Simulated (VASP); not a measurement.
# Rb2NbF6 (P-3m1) in VASP: single point with PBEsol+U

Aim: the single point of Rb2NbF6 with PBEsol+U.

Program: VASP 6.6.1. These are calculated values, not measurements. Logs are shortened: lines on timing, memory, paths and dates and some standing lists are left out, and cuts for length are marked.

### Step 1. The cell of the first run

Symmetry: P-3m1, No. 164, trigonal system. Conventional cell: a = 6.071 Å, b = 6.071 Å, c = 4.801 Å, α = 90.00°, β = 90.00°, γ = 120.00°. Rb (site symmetry 3m) has 12 F at 2.92 to 3.17 Å and 3 Nb at 3.85 Å and 3 Rb at 3.86 Å within 3.9 Å. Within 2.5 Å of Nb (site symmetry -3m) lie 6 F at 1.91 Å. Within 2.6 Å of F (site symmetry m) lie 1 Nb at 1.91 Å and 2 F at 2.54 Å.

### Step 2. Single point, PBEsol+U

INCAR

```
SYSTEM = Rb2NbF6
PREC = Accurate ; ENCUT = 600
EDIFF = 1E-6 ; ISMEAR = 0
SIGMA = 0.05 ; LREAL = .False.
LASPH = .True. ; NELM = 200
ALGO = Normal ; ISIF = 2
LWAVE = .False. ; LCHARG = .False.
LMAXMIX = 4 ; LDAU = .True.
LDAUTYPE = 2 ; LDAUL = -1 2 -1
LDAUU = 0 7 0 ; LDAUJ = 0 0 0
LDAUPRINT = 1 ; GGA = PS
NBANDS = 46 ; GGA_COMPAT = .False.
```

KPOINTS

```
Automatic mesh
0
Gamma
  4 4 4
  0 0 0
```

POSCAR

```
Rb2NbF6
1.0
    6.0708988700      0.0000000000      0.0000000000
   -3.0354494400      5.2575526500      0.0000000000
    0.0000000000      0.0000000000      4.8006003500
Rb Nb F
2 1 6
Direct
    0.3333333333      0.6666666667      0.6690000000
    0.6666666667      0.3333333333      0.3310000000
    0.0000000000      0.0000000000      0.0000000000
    0.1560000000      0.8440000000      0.2020000000
    0.1560000000      0.3120000000      0.2020000000
    0.6880000000      0.8440000000      0.2020000000
    0.8440000000      0.1560000000      0.7980000000
    0.3120000000      0.1560000000      0.7980000000
    0.8440000000      0.6880000000      0.7980000000
```

Potentials or basis: VASP PAW PBE potentials, release 64 (Rb_sv, Nb_sv, F).

The run is started by

```bash
$ cat potpaw_PBE.64/Rb_sv/POTCAR potpaw_PBE.64/Nb_sv/POTCAR potpaw_PBE.64/F/POTCAR > POTCAR
$ mpirun -np 1 vasp_std > vasp.out
```

OUTCAR:

```text
SYSTEM = Rb2NbF6
   PREC = Accurate
   ENCUT = 600
   EDIFF = 1E-6
   ISMEAR = 0
   LREAL = .False.
   LASPH = .True.
   NELM = 200
   ISIF = 2
   GGA = PS

 ion  position               nearest neighbor table
   1  0.333  0.667  0.669-   6 2.92   4 2.92   5 2.92   9 3.10   9 3.10   7 3.10   7 3.10   8 3.10
                             8 3.10   6 3.17   4 3.17   5 3.17   3 3.85   3 3.85   3 3.85   2 3.86
   2  0.667  0.333  0.331-   8 2.92   7 2.92   9 2.92   5 3.10   5 3.10   4 3.10   4 3.10   6 3.10
                             6 3.10   8 3.17   7 3.17   9 3.17   3 3.85   3 3.85   3 3.85   1 3.86
   3  0.000  0.000  0.000-   6 1.91   8 1.91   7 1.91   4 1.91   5 1.91   9 1.91   2 3.85   1 3.85
                             2 3.85   1 3.85   2 3.85   1 3.85
   4  0.156  0.844  0.202-   3 1.91   1 2.92   2 3.10   2 3.10   1 3.17
   5  0.156  0.312  0.202-   3 1.91   1 2.92   2 3.10   2 3.10   1 3.17
   6  0.688  0.844  0.202-   3 1.91   1 2.92   2 3.10   2 3.10   1 3.17
   7  0.844  0.156  0.798-   3 1.91   2 2.92   1 3.10   1 3.10   2 3.17
   8  0.312  0.156  0.798-   3 1.91   2 2.92   1 3.10   1 3.10   2 3.17
   9  0.844  0.688  0.798-   3 1.91   2 2.92   1 3.10   1 3.10   2 3.17

  LATTYP: Found a hexagonal cell.
 ALAT       =     6.0708988700
 C/A-ratio  =     0.7907561059

  Lattice vectors:

 A1 = (   6.0708988700,   0.0000000000,   0.0000000000)
 A2 = (  -3.0354494400,   5.2575526500,   0.0000000000)
 A3 = (   0.0000000000,   0.0000000000,   4.8006003500)

Analysis of symmetry for initial positions (statically):
=====================================================================
 Subroutine PRICEL returns:
 Original cell was already a primitive cell.

 Routine SETGRP: Setting up the symmetry group for a
 hexagonal supercell.

 Subroutine GETGRP returns: Found 12 space group operations
 (whereof 12 operations were pure point group operations)
 out of a pool of 24 trial point group operations.

The static configuration has the point symmetry D_3d.

Analysis of symmetry for dynamics (positions and initial velocities):
=====================================================================
 Subroutine PRICEL returns:
 Original cell was already a primitive cell.

 Routine SETGRP: Setting up the symmetry group for a
 hexagonal supercell.

 Subroutine GETGRP returns: Found 12 space group operations
 (whereof 12 operations were pure point group operations)
 out of a pool of 24 trial point group operations.

The dynamic configuration has the point symmetry D_3d.

 Subroutine INISYM returns: Found 12 space group operations
 (whereof 12 operations are pure point group operations),
 and found     1 'primitive' translations

----------------------------------------------------------------------------------------

                                     Primitive cell

  volume of cell :     153.2259

  direct lattice vectors                    reciprocal lattice vectors
     6.070898870  0.000000000  0.000000000     0.164720253  0.095101283  0.000000000
    -3.035449440  5.257552650  0.000000000     0.000000000  0.190202565  0.000000000
     0.000000000  0.000000000  4.800600350     0.000000000  0.000000000  0.208307280

  length of vectors
     6.070898870  6.070898877  4.800600350     0.190202565  0.190202565  0.208307280

  position of ions in fractional coordinates (direct lattice)
     0.333333333  0.666666667  0.669000000
     0.666666667  0.333333333  0.331000000
     0.000000000  0.000000000  0.000000000
     0.156000000  0.844000000  0.202000000
     0.156000000  0.312000000  0.202000000
     0.688000000  0.844000000  0.202000000
     0.844000000  0.156000000  0.798000000
     0.312000000  0.156000000  0.798000000
     0.844000000  0.688000000  0.798000000

  ion indices of the primitive-cell ions
   primitive index   ion index
                 1           1
[... 67 lines left out ...]
   NELM   =    200;   NELMIN=  2; NELMDL= -5     # of ELM steps
   EDIFF  = 0.1E-05   stopping-criterion for ELM
   LREAL  =      F    real-space projection
   EDIFFG = 0.1E-04   stopping-criterion for IOM
   NSW    =      0    number of steps for IOM
   IBRION =     -1    ionic relax: 0-MD 1-quasi-New 2-CG
   NFREE  =      0    steps in history (QN), initial steepest desc. (CG)
   ISIF   =      2    stress and relaxation
   ISYM   =      2    0-nonsym 1-usesym 2-fastsym
   POTIM  = 0.5000    time-step for ionic-motion
   TEBEG  =    0.0;   TEEND  =   0.0 temperature during run
   PSTRESS=    0.0 pullay stress
   NELECT =      73.0000    total number of electrons
   NUPDOWN=      -1.0000    fix difference up-down
   EMIN   =  10.00;   EMAX   =-10.00  energy-range for DOS
   EFERMI =   0.00;   METHOD = LEGACY
   ISMEAR =     0;   SIGMA  =   0.05  broadening in eV -4-tet -1-fermi 0-gaus
   EFERMI_NEDOS =   21; number of points for ismear=-14 and -15
   IALGO  =     38    algorithm
   IMIX   =      4    mixing-type and parameters
     AMIX     =   0.40;   BMIX     =  1.00
     AMIX_MAG =   1.60;   BMIX_MAG =  1.00
  volume/ion in A,a.u.               =      17.03       114.89
  Fermi-wavevector in a.u.,A,eV,Ry     =   1.278611  2.416224 22.243427  1.634846
  Thomas-Fermi vector in A             =   2.411144
   LORBIT       =      0    0 simple, 1 ext, 2 COOP (PROOUT), +10 PAW based schemes
 LDA+U is selected, type is set to LDAUTYPE =  2
   angular momentum for each species LDAUL =    -1    2   -1
   U (eV)           for each species LDAUU =   0.0  7.0  0.0
   J (eV)           for each species LDAUJ =   0.0  0.0  0.0
   GGA     = PS    functional components
   LHFCALC =     F    Hartree Fock is set to
   AEXX    =    0.0000 exact exchange contribution
   IVDW    =     0    specifies the selected vdW correction
   LEPSILON=     F    determine dielectric tensor
   LRPA    =     F    only Hartree local field effects (RPA)
 non-spin polarized calculation
 Gauss-broadening in eV      SIGMA  =   0.05
  energy-cutoff  :      600.00
  volume of cell :      153.23
 maximum number of plane-waves:      5167
 NGX is ok and might be reduce to    50
   NGX = 25   NGY = 25   NGZ = 19

atom =   3  type =  2  l = 2

 onsite density matrix

spin component  1

  0.1203 -0.0000  0.0000 -0.0545  0.0000
 -0.0000  0.1308 -0.0000 -0.0000 -0.0545
  0.0000 -0.0000  0.4236 -0.0000  0.0000
 -0.0545 -0.0000 -0.0000  0.1308  0.0000
  0.0000 -0.0545  0.0000  0.0000  0.1203

spin component  2

  0.1203 -0.0000  0.0000 -0.0545  0.0000
 -0.0000  0.1308 -0.0000 -0.0000 -0.0545
  0.0000 -0.0000  0.4236 -0.0000  0.0000
 -0.0545 -0.0000 -0.0000  0.1308  0.0000
  0.0000 -0.0545  0.0000  0.0000  0.1203

 occupancies and eigenvectors

  o =  0.0708  v = -0.6805 -0.2645  0.0000 -0.6182 -0.2911  0.0000  0.0000  0.0000  0.0000  0.0000      0.0000  0.0000  0.0000  0.0000  0.0000  0.0000  0.0000  0.0000  0.0000  0.0000
  o =  0.0708  v =  0.0000  0.0000  0.0000  0.0000  0.0000 -0.6805 -0.2645  0.0000 -0.6182 -0.2911      0.0000  0.0000  0.0000  0.0000  0.0000  0.0000  0.0000  0.0000  0.0000  0.0000
  o =  0.0708  v = -0.2911  0.6182 -0.0000 -0.2645  0.6805  0.0000  0.0000  0.0000  0.0000  0.0000      0.0000  0.0000  0.0000  0.0000  0.0000  0.0000  0.0000  0.0000  0.0000  0.0000
  o =  0.0708  v =  0.0000  0.0000  0.0000  0.0000  0.0000 -0.2911  0.6182 -0.0000 -0.2645  0.6805      0.0000  0.0000  0.0000  0.0000  0.0000  0.0000  0.0000  0.0000  0.0000  0.0000
  o =  0.1803  v =  0.0000  0.0000  0.0000  0.0000  0.0000 -0.6182  0.2911  0.0000  0.6805 -0.2645      0.0000  0.0000  0.0000  0.0000  0.0000  0.0000  0.0000  0.0000  0.0000  0.0000
  o =  0.1803  v = -0.6182  0.2911  0.0000  0.6805 -0.2645  0.0000  0.0000  0.0000  0.0000  0.0000      0.0000  0.0000  0.0000  0.0000  0.0000  0.0000  0.0000  0.0000  0.0000  0.0000
  o =  0.1803  v = -0.2645 -0.6805 -0.0000  0.2911  0.6182  0.0000  0.0000  0.0000  0.0000  0.0000      0.0000  0.0000  0.0000  0.0000  0.0000  0.0000  0.0000  0.0000  0.0000  0.0000
  o =  0.1803  v =  0.0000  0.0000  0.0000  0.0000  0.0000 -0.2645 -0.6805 -0.0000  0.2911  0.6182      0.0000  0.0000  0.0000  0.0000  0.0000  0.0000  0.0000  0.0000  0.0000  0.0000
  o =  0.4236  v =  0.0000  0.0000  0.0000  0.0000  0.0000  0.0000 -0.0000  1.0000 -0.0000  0.0000      0.0000  0.0000  0.0000  0.0000  0.0000  0.0000  0.0000  0.0000  0.0000  0.0000
  o =  0.4236  v =  0.0000 -0.0000  1.0000 -0.0000  0.0000  0.0000  0.0000  0.0000  0.0000  0.0000      0.0000  0.0000  0.0000  0.0000  0.0000  0.0000  0.0000  0.0000  0.0000  0.0000

 number of electron      73.0000005 magnetization

 Free energy of the ion-electron system (eV)
  ---------------------------------------------------
  ext. energy  EPLUGINS =         0.00000000
  ---------------------------------------------------
  free energy    TOTEN  =       -45.67071648 eV

  energy without entropy =      -45.65859517  energy(sigma->0) =      -45.66465583

 E-fermi :   4.3331     XC(G=0):  -9.1209

 val. band max:        4.3244676654   @ k =   0.0000   0.0000   0.5000
 cond. band min:       4.3589199150   @ k =   0.5000  -0.0000   0.2500
 fundamental gap:      0.0344522496
 Fermi energy:         4.3330812553

 k-point     1 :       0.0000    0.0000    0.0000
  band No.  band energies     occupation
      1     -54.6160      2.00000
      2     -31.4023      2.00000
      3     -31.4023      2.00000
      4     -30.6166      2.00000
      5     -24.4785      2.00000
      6     -24.3774      2.00000
[... 626 lines left out ...]
     45       8.9713      0.00000
     46       9.0355      0.00000

------------------------ aborting loop because EDIFF is reached ----------------------------------------

  FORCE on cell =-STRESS in cart. coord.  units (eV):
  Direction    XX          YY          ZZ          XY          YZ          ZX
  --------------------------------------------------------------------------------------
  -------------------------------------------------------------------------------------
  Total       11.3252206     11.3252206      6.9049844     -0.0000000     -0.0000000     -0.0000000
  in kB      118.4200040    118.4200042     72.2006492     -0.0000001     -0.0000000     -0.0000000
  external PRESSURE =     103.0135524 kB  Pullay stress =       0.0000000 kB

 VOLUME and BASIS-vectors are now :
 -----------------------------------------------------------------------------
  energy-cutoff  :      600.00
  volume of cell :      153.23
      direct lattice vectors                 reciprocal lattice vectors
     6.070898870  0.000000000  0.000000000     0.164720253  0.095101283  0.000000000
    -3.035449440  5.257552650  0.000000000     0.000000000  0.190202565  0.000000000
     0.000000000  0.000000000  4.800600350     0.000000000  0.000000000  0.208307280

 POSITION                                       TOTAL-FORCE (eV/Angst)
 -----------------------------------------------------------------------------------
     -0.00000      3.50504      3.21160        -0.000000     -0.000000      0.111953
      3.03545      1.75252      1.58900        -0.000000     -0.000000     -0.111953
      0.00000      0.00000      0.00000        -0.000000     -0.000000     -0.000000
     -1.61486      4.43737      0.96972         2.096685     -1.210522      1.522826
     -0.00000      1.64036      0.96972        -0.000000      2.421043      1.522826
      1.61486      4.43737      0.96972        -2.096685     -1.210522      1.522826
      4.65031      0.82018      3.83088        -2.096685      1.210522     -1.522826
      1.42059      0.82018      3.83088         2.096685      1.210522     -1.522826
      3.03545      3.61720      3.83088         0.000000     -2.421043     -1.522826
 -----------------------------------------------------------------------------------
    total drift:                               -0.000000      0.000000     -0.000000

  FREE ENERGIE OF THE ION-ELECTRON SYSTEM (eV)
  ---------------------------------------------------
  free  energy   TOTEN  =       -45.6707164827 eV

  energy  without entropy=      -45.6585951706  energy(sigma->0) =      -45.66465583
```

Wall time 3.7 min (1 thread of Intel Xeon 8259CL, shared host); peak memory 0.36 GiB.

Results:

* Free energy: -45.6707 eV
* Pressure: 10.3 GPa
* Largest force: 2.860 eV/Å
* Band gap on the k mesh: zero (an odd number of electrons rules out a gap without spin polarisation)

Forces in eV/Å, atoms in the order of the input:
```
Rb   0.000  0.000  0.112
Rb   0.000  0.000 -0.112
Nb   0.000  0.000  0.000
F    2.097 -1.211  1.523
F    0.000  2.421  1.523
F   -2.097 -1.211  1.523
F   -2.097  1.211 -1.523
F    2.097  1.211 -1.523
F    0.000 -2.421 -1.523
```

Eigenvalues of the final occupation matrices:
```tsv
site	spin	trace	eigenvalues
site 3 d	1	0.93	0.07 0.07 0.18 0.18 0.42
site 3 d	2	0.93	0.07 0.07 0.18 0.18 0.42
```

Caveat: the cell stands under pressure; the PAW data sets were made with another functional, which shifts forces and pressure a little; an odd number of electrons without spin polarisation forces a metal; a magnetic or distorted state may lie lower; U without spin polarisation on a metal has little footing.

The gap in the log of VASP goes by the Fermi energy; the results here count the filled bands.